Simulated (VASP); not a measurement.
# Mg4O in VASP: further runs

Mg4O is run at these levels: PBEsol; tasks: relaxation of the atoms.

Everything below comes from runs of VASP 6.6.1. Logs are shortened: lines on timing, memory, paths and dates and some standing lists are left out, and cuts for length are marked.

### Step 1. The cell of the first run

The cell holds a slab with vacuum, 5 atoms: a = 3.188 Å, b = 5.108 Å, c = 19.136 Å, α = 90.00°, β = 90.00°, γ = 90.00°.

### Step 2. Relaxation of the atoms, PBEsol

Input file INCAR:

```
PREC     = Accurate       # precision mode
ENCUT    = 520            # plane-wave cutoff, eV
EDIFF    = 1E-7           # SCF threshold, eV
ISMEAR   = 0              # smearing method
SIGMA    = 0.1            # smearing width, eV
LREAL    = F              # projectors in reciprocal space
LASPH    = T              # aspherical terms in the spheres
NELM     = 60             # most SCF steps
ALGO     = Normal         # electronic algorithm
ISIF     = 2              # what is computed and relaxed
LWAVE    = F              # write WAVECAR
LCHARG   = F              # write CHGCAR
LDIPOL   = T            
IDIPOL   = 3            
DIPOL    = 0.5 0.5 0.346
GGA      = PS             # functional
IBRION   = 2              # ionic algorithm
NSW      = 36             # ionic steps
EDIFFG   = -0.025         # ionic threshold
```

Input file KPOINTS:

```
Automatic mesh
0
Gamma
  8 5 1
```

Input file POSCAR:

```
Mg4O
1.0
    3.1881999939      0.0000000000      0.0000000000
    0.0000000000      5.1084658709      0.0000000000
    0.0000000000      0.0000000000     19.1358427726
Mg O
4 1
Selective dynamics
Direct
    0.0000000000      0.7500000000      0.2090318178  F F F
    0.5000000000      0.2500000000      0.2571276385  F F F
    0.5000000000      0.7500000000      0.3576109084  F F F
    0.0000000000      0.2500000000      0.3990335238  F F F
    0.0000000000      0.2500000000      0.5077300691  F F T
```

Potentials or basis: VASP PAW PBE potentials, release 64 (Mg, O).

Launch:

```
$ cat potpaw_PBE.64/Mg/POTCAR potpaw_PBE.64/O/POTCAR > POTCAR
$ mpirun -np 1 vasp_std > vasp.out
```

OUTCAR:

```text
PREC = Accurate
   ENCUT = 520
   EDIFF = 1E-7
   ISMEAR = 0
   LREAL = F
   LASPH = T
   NELM = 60
   ISIF = 2
   GGA = PS
   IBRION = 2
   NSW = 36
   EDIFFG = -0.025

 ion  position               nearest neighbor table
   1  0.000  0.750  0.209-   2 3.15   2 3.15   2 3.15   2 3.15   3 3.26   3 3.26
   2  0.500  0.250  0.257-   1 3.15   1 3.15   1 3.15   1 3.15   4 3.15   4 3.15   3 3.20   3 3.20

   3  0.500  0.750  0.358-   4 3.11   4 3.11   4 3.11   4 3.11   2 3.20   2 3.20   1 3.26   1 3.26

   4  0.000  0.250  0.399-   5 2.08   3 3.11   3 3.11   3 3.11   3 3.11   2 3.15   2 3.15
   5  0.000  0.250  0.508-   4 2.08

  LATTYP: Found a simple orthorhombic cell.
 ALAT       =     3.1881999939
 B/A-ratio  =     1.6023040840
 C/A-ratio  =     6.0020835610

  Lattice vectors:

 A1 = (   3.1881999939,   0.0000000000,   0.0000000000)
 A2 = (   0.0000000000,   5.1084658709,   0.0000000000)
 A3 = (   0.0000000000,   0.0000000000,  19.1358427726)

Analysis of symmetry for initial positions (statically):
=====================================================================
 Subroutine PRICEL returns:
 Original cell was already a primitive cell.

 Routine SETGRP: Setting up the symmetry group for a
 simple orthorhombic supercell.

 Subroutine GETGRP returns: Found  4 space group operations
 (whereof  2 operations were pure point group operations)
 out of a pool of  8 trial point group operations.

The static configuration has the point symmetry C_1h.
 The point group associated with its full space group is C_2v.

Analysis of symmetry for dynamics (positions and initial velocities):
=====================================================================
 Subroutine PRICEL returns:
 Original cell was already a primitive cell.

 Routine SETGRP: Setting up the symmetry group for a
 simple orthorhombic supercell.

 Subroutine GETGRP returns: Found  4 space group operations
 (whereof  2 operations were pure point group operations)
 out of a pool of  8 trial point group operations.

The dynamic configuration has the point symmetry C_1h.
 The point group associated with its full space group is C_2v.

Analysis of constrained symmetry for selective dynamics:
=====================================================================
 Subroutine PRICEL returns:
 Original cell was already a primitive cell.

 Routine SETGRP: Setting up the symmetry group for a
 simple orthorhombic supercell.

 Subroutine GETGRP returns: Found  4 space group operations
[... 125 lines left out ...]
   GGA     = PS    functional components
   LHFCALC =     F    Hartree Fock is set to
   AEXX    =    0.0000 exact exchange contribution
   IVDW    =     0    specifies the selected vdW correction
   LEPSILON=     F    determine dielectric tensor
   LRPA    =     F    only Hartree local field effects (RPA)
 conjugate gradient relaxation of ions
 non-spin polarized calculation
 Gauss-broadening in eV      SIGMA  =   0.10
  energy-cutoff  :      520.00
  volume of cell :      311.66
 maximum number of plane-waves:      8432
 NGX is ok and might be reduce to    24
   NGX = 11   NGY = 19   NGZ = 71

--------------------------------------- Ionic step        1  -------------------------------------------

 number of electron      14.0000000 magnetization

 Free energy of the ion-electron system (eV)
  ---------------------------------------------------
  ext. energy  EPLUGINS =         0.00000000
  ---------------------------------------------------
  free energy    TOTEN  =        -9.59188412 eV

  energy without entropy =       -9.55867988  energy(sigma->0) =       -9.57528200

------------------------ aborting loop because EDIFF is reached ----------------------------------------

  FORCE on cell =-STRESS in cart. coord.  units (eV):
  Direction    XX          YY          ZZ          XY          YZ          ZX
  --------------------------------------------------------------------------------------
  -------------------------------------------------------------------------------------
  Total       -0.4723964     -0.2331928     -6.0897088      0.0000000      0.0000000      0.0000000
  in kB       -2.4284741     -1.1987870    -31.3057032      0.0000000      0.0000000      0.0000000
  external PRESSURE =     -11.6443214 kB  Pullay stress =       0.0000000 kB
[... 143 lines left out ...]
--------------------------------------- Ionic step        5  -------------------------------------------

 number of electron      13.9999998 magnetization

 dipolmoment           0.000000      0.000000      0.486843 electrons x Angstroem

 Free energy of the ion-electron system (eV)
  ---------------------------------------------------
  ext. energy  EPLUGINS =         0.00000000
  ---------------------------------------------------
  free energy    TOTEN  =       -10.02307124 eV

  energy without entropy =       -9.99312671  energy(sigma->0) =      -10.00809898

 E-fermi :  -3.4940     XC(G=0):  -3.6613

 val. band max:       -3.5066735794   @ k =   0.2500   0.4000   0.0000
 cond. band min:      -3.4903418565   @ k =   0.1250   0.4000   0.0000
 fundamental gap:      0.0163317229
 Fermi energy:        -3.4939863274

 k-point     1 :       0.0000    0.0000    0.0000
  band No.  band energies     occupation
      1     -18.7394      2.00000
      2      -9.5110      2.00000
      3      -7.1056      2.00000
      4      -4.5893      2.00000
      5      -4.4422      2.00000
      6      -3.8328      2.00000
      7      -3.6415      1.96302
      8      -3.2686      0.00144
      9      -3.2191      0.00010
     10      -1.8157      0.00000
     11      -1.2974      0.00000
[... 184 lines left out ...]
  band No.  band energies     occupation
      1     -18.5607      2.00000
      2      -5.2580      2.00000
      3      -5.0545      2.00000
      4      -4.7212      2.00000
      5      -4.2878      2.00000
      6      -3.9798      2.00000
      7      -3.8882      2.00000
      8      -3.5874      1.81366
      9      -2.4288      0.00000
     10      -2.2454      0.00000
     11      -1.4482      0.00000

------------------------ aborting loop because EDIFF is reached ----------------------------------------

 vacuum level on the upper side and lower side of the slab       (xc-potential included)         2.610        -2.642

  FORCE on cell =-STRESS in cart. coord.  units (eV):
  Direction    XX          YY          ZZ          XY          YZ          ZX
  --------------------------------------------------------------------------------------
  -------------------------------------------------------------------------------------
  Total       -0.2498132     -0.0844983     -0.8710933      0.0000000      0.0000000      0.0000000
  in kB       -1.2842285     -0.4343851     -4.4780778      0.0000000      0.0000000      0.0000000
  external PRESSURE =      -2.0655638 kB  Pullay stress =       0.0000000 kB
[... 20 lines left out ...]
  FREE ENERGIE OF THE ION-ELECTRON SYSTEM (eV)
  ---------------------------------------------------
  free  energy   TOTEN  =       -10.0230712418 eV

  energy  without entropy=       -9.9931267149  energy(sigma->0) =      -10.00809898

 reached required accuracy - stopping structural energy minimisation

 vacuum level on the upper side and lower side of the slab         5.351        -0.048
```

OSZICAR:

```text
N       E                     dE             d eps       ncg     rms          rms(c)
DAV:   1     0.733924815747E+02    0.73392E+02   -0.39865E+03   330   0.838E+02
DAV:   2     0.105544972247E+02   -0.62838E+02   -0.57993E+02   478   0.128E+02
DAV:   3    -0.140091146956E+02   -0.24564E+02   -0.22982E+02   524   0.742E+01
[... 97 lines left out ...]
DAV:   4    -0.100230299924E+02   -0.11008E-02   -0.20537E-03   347   0.333E-01    0.389E-02
DAV:   5    -0.100230632472E+02   -0.33255E-04   -0.10248E-04   398   0.718E-02    0.212E-02
DAV:   6    -0.100230708594E+02   -0.76123E-05   -0.26740E-05   365   0.397E-02    0.657E-03
DAV:   7    -0.100230712912E+02   -0.43181E-06   -0.64635E-06   465   0.129E-02    0.597E-03
DAV:   8    -0.100230712418E+02    0.49426E-07   -0.63750E-07   284   0.437E-03
   5 F= -.10023071E+02 E0= -.10008099E+02  d E =-.431187E+00
```

Wall time 5.7 min (1 thread of Intel Xeon Platinum 8259CL at 2.50GHz (Skylake/Cascade Lake), shared host); peak memory 0.4 GiB.

What came out:

```
Free energy               : -10.0231 eV
Energy gained by relaxing : 86.2 meV/atom
Ionic steps               : 5
Band gap on the k mesh    : zero (band 7 reaches -3.26 eV, above the bottom of band 8 at -3.59 eV)
```

Step by step:
```csv
step,energy change (eV),largest force on free atoms (eV/Å),pressure (GPa)
1,0.0000,2.4907,-1.16
2,-0.2674,1.8722,-0.87
3,-0.4255,0.4762,-0.05
4,-0.4300,0.2013,-0.27
5,-0.4312,0.0144,-0.21
```

Final structure:
```
CELL_PARAMETERS angstrom
3.18820 0.00000 0.00000
0.00000 5.10847 0.00000
0.00000 0.00000 19.13584
ATOMIC_POSITIONS crystal
Mg 0.00000 0.75000 0.20903
Mg 0.50000 0.25000 0.25713
Mg 0.50000 0.75000 0.35761
Mg 0.00000 0.25000 0.39903
O 0.00000 0.25000 0.49350
```

Caveat: the PAW data sets were made with another functional, which shifts forces and pressure a little.

### Step 3. Relaxation of the atoms, PBEsol

Input file INCAR:

```
  ALGO = Normal
  DIPOL = 0.5 0.5 0.325
  EDIFF = 1E-6
  EDIFFG = -0.025
  ENCUT = 520
  GGA = PS
  IBRION = 2
  IDIPOL = 3
  ISIF = 2
  ISMEAR = 0
  LASPH = T
  LCHARG = F
  LDIPOL = T
  LREAL = F
  LWAVE = F
  NELM = 60
  NSW = 36
  PREC = Accurate
  SIGMA = 0.1
```

Input file KPOINTS:

```
k-points
0
Gamma
  8 5 1
```

POSCAR: that of step 2 with these lines changed.

```diff
@@ -13,2 +13,2 @@
     0.0000000000      0.2500000000      0.3990335238  F F F
-    0.0000000000      0.2500000000      0.5077300691  F F T
+    0.0000000000      0.7500000000      0.4011238420  F F T
```

Potentials or basis: VASP PAW PBE potentials, release 64 (Mg, O).

Launch:

```
$ cat potpaw_PBE.64/Mg/POTCAR potpaw_PBE.64/O/POTCAR > POTCAR
$ mpirun -np 1 vasp_std > vasp.out
```

Run time: 4.9 min. Hardware: 1 thread of Oxide Virtual Turin-like, shared host; peak memory 0.36 GiB.

The run converged. Its results:

```yaml
Free_energy: -14.2000 eV
Energy_gained_by_relaxing: 14.6 meV/atom
Ionic_steps: 3
Band_gap_on_the_k_mesh: zero (band 7 reaches -1.30 eV, above the bottom of band 8 at -1.96 eV)
```

Step by step:
| step | energy change (eV) | largest force on free atoms (eV/Å) | pressure (GPa) |
| --- | --- | --- | --- |
| 1 | 0.0000 | 1.1018 | 0.36 |
| 2 | -0.0469 | 0.6624 | 0.05 |
| 3 | -0.0731 | 0.0062 | -0.37 |

Final structure:
```yaml
crystal:
  lattice:
    - [3.18820, 0.00000, 0.00000]
    - [0.00000, 5.10847, 0.00000]
    - [0.00000, 0.00000, 19.13584]
  atoms:
    - { symbol: Mg, position: [0.00000, 0.75000, 0.20903] }
    - { symbol: Mg, position: [0.50000, 0.25000, 0.25713] }
    - { symbol: Mg, position: [0.50000, 0.75000, 0.35761] }
    - { symbol: Mg, position: [0.00000, 0.25000, 0.39903] }
    - { symbol: O, position: [0.00000, 0.75000, 0.40809] }
```

Levels at points of the mesh, in eV from the Fermi level:
| k point | band 4 | band 5 | band 6 | band 7 | band 8 | band 9 | band 10 | band 11 |
| --- | --- | --- | --- | --- | --- | --- | --- | --- |
| (0.00, 0.00, 0.00) | -3.30 | -2.84 | -2.53 | -0.32 | -0.19 | 0.63 | 2.01 | 3.09 |
| (0.50, 0.00, 0.00) | -2.98 | -1.98 | -1.49 | 0.25 | 1.15 | 2.54 | 2.66 | 3.26 |

Caveat: the PAW data sets were made with another functional, which shifts forces and pressure a little.

### Step 4. Relaxation of the atoms, PBEsol

Input file INCAR:

```
SYSTEM = Mg4O
PREC = Accurate ; ENCUT = 520
EDIFF = 1E-6 ; ISMEAR = 0
SIGMA = 0.1 ; LREAL = .False.
LASPH = .True. ; NELM = 100
ALGO = Normal ; ISIF = 2
LWAVE = .False. ; LCHARG = .False.
LDIPOL = .True. ; IDIPOL = 3
DIPOL = 0.5 0.5 0.335 ; GGA = PS
IBRION = 2 ; NSW = 36
EDIFFG = -0.025
```

Input file KPOINTS:

```
regular mesh
0
Gamma
  8 5 1
  0 0 0
```

POSCAR: that of step 3 with these lines changed.

```diff
@@ -13,2 +13,2 @@
     0.0000000000      0.2500000000      0.3990335238  F F F
-    0.0000000000      0.7500000000      0.4011238420  F F T
+    0.5000000000      0.2500000000      0.4503846385  F F T
```

Launch:

```
$ cat potpaw_PBE.64/Mg/POTCAR potpaw_PBE.64/O/POTCAR > POTCAR
$ mpirun -np 1 vasp_std > vasp.out
```

Run time: 7 min. Hardware: 1 thread of Oxide Virtual Turin-like, shared host; peak memory 0.37 GiB.

It converged, with:

```
Free energy               : -13.5031 eV
Energy gained by relaxing : 38.8 meV/atom
Ionic steps               : 4
Band gap on the k mesh    : zero (band 7 reaches -2.01 eV, above the bottom of band 8 at -2.78 eV)
```

Step by step:
```
step  energy change (eV)  largest force on free atoms (eV/Å)  pressure (GPa)
   1              0.0000                              1.7860           -0.36
   2             -0.1240                              1.0846            0.04
   3             -0.1937                              0.0418            0.69
   4             -0.1938                              0.0012            0.72
```

Final structure:
```
CELL_PARAMETERS angstrom
3.18820 0.00000 0.00000
0.00000 5.10847 0.00000
0.00000 0.00000 19.13584
ATOMIC_POSITIONS crystal
Mg 0.00000 0.75000 0.20903
Mg 0.50000 0.25000 0.25713
Mg 0.50000 0.75000 0.35761
Mg 0.00000 0.25000 0.39903
O 0.50000 0.25000 0.43916
```

Levels at points of the mesh, in eV from the Fermi level:
```csv
k point,band 3,band 4,band 5,band 6,band 7,band 8,band 9,band 10,band 11
"(0.00, 0.00, 0.00)",-3.48,-2.77,-2.13,-1.83,-0.39,-0.25,0.64,2.33,2.38
"(0.50, 0.00, 0.00)",-2.78,-2.18,-2.07,-1.57,0.52,1.03,2.75,2.82,2.91
```

Caveat: the PAW data sets were made with another functional, which shifts forces and pressure a little.
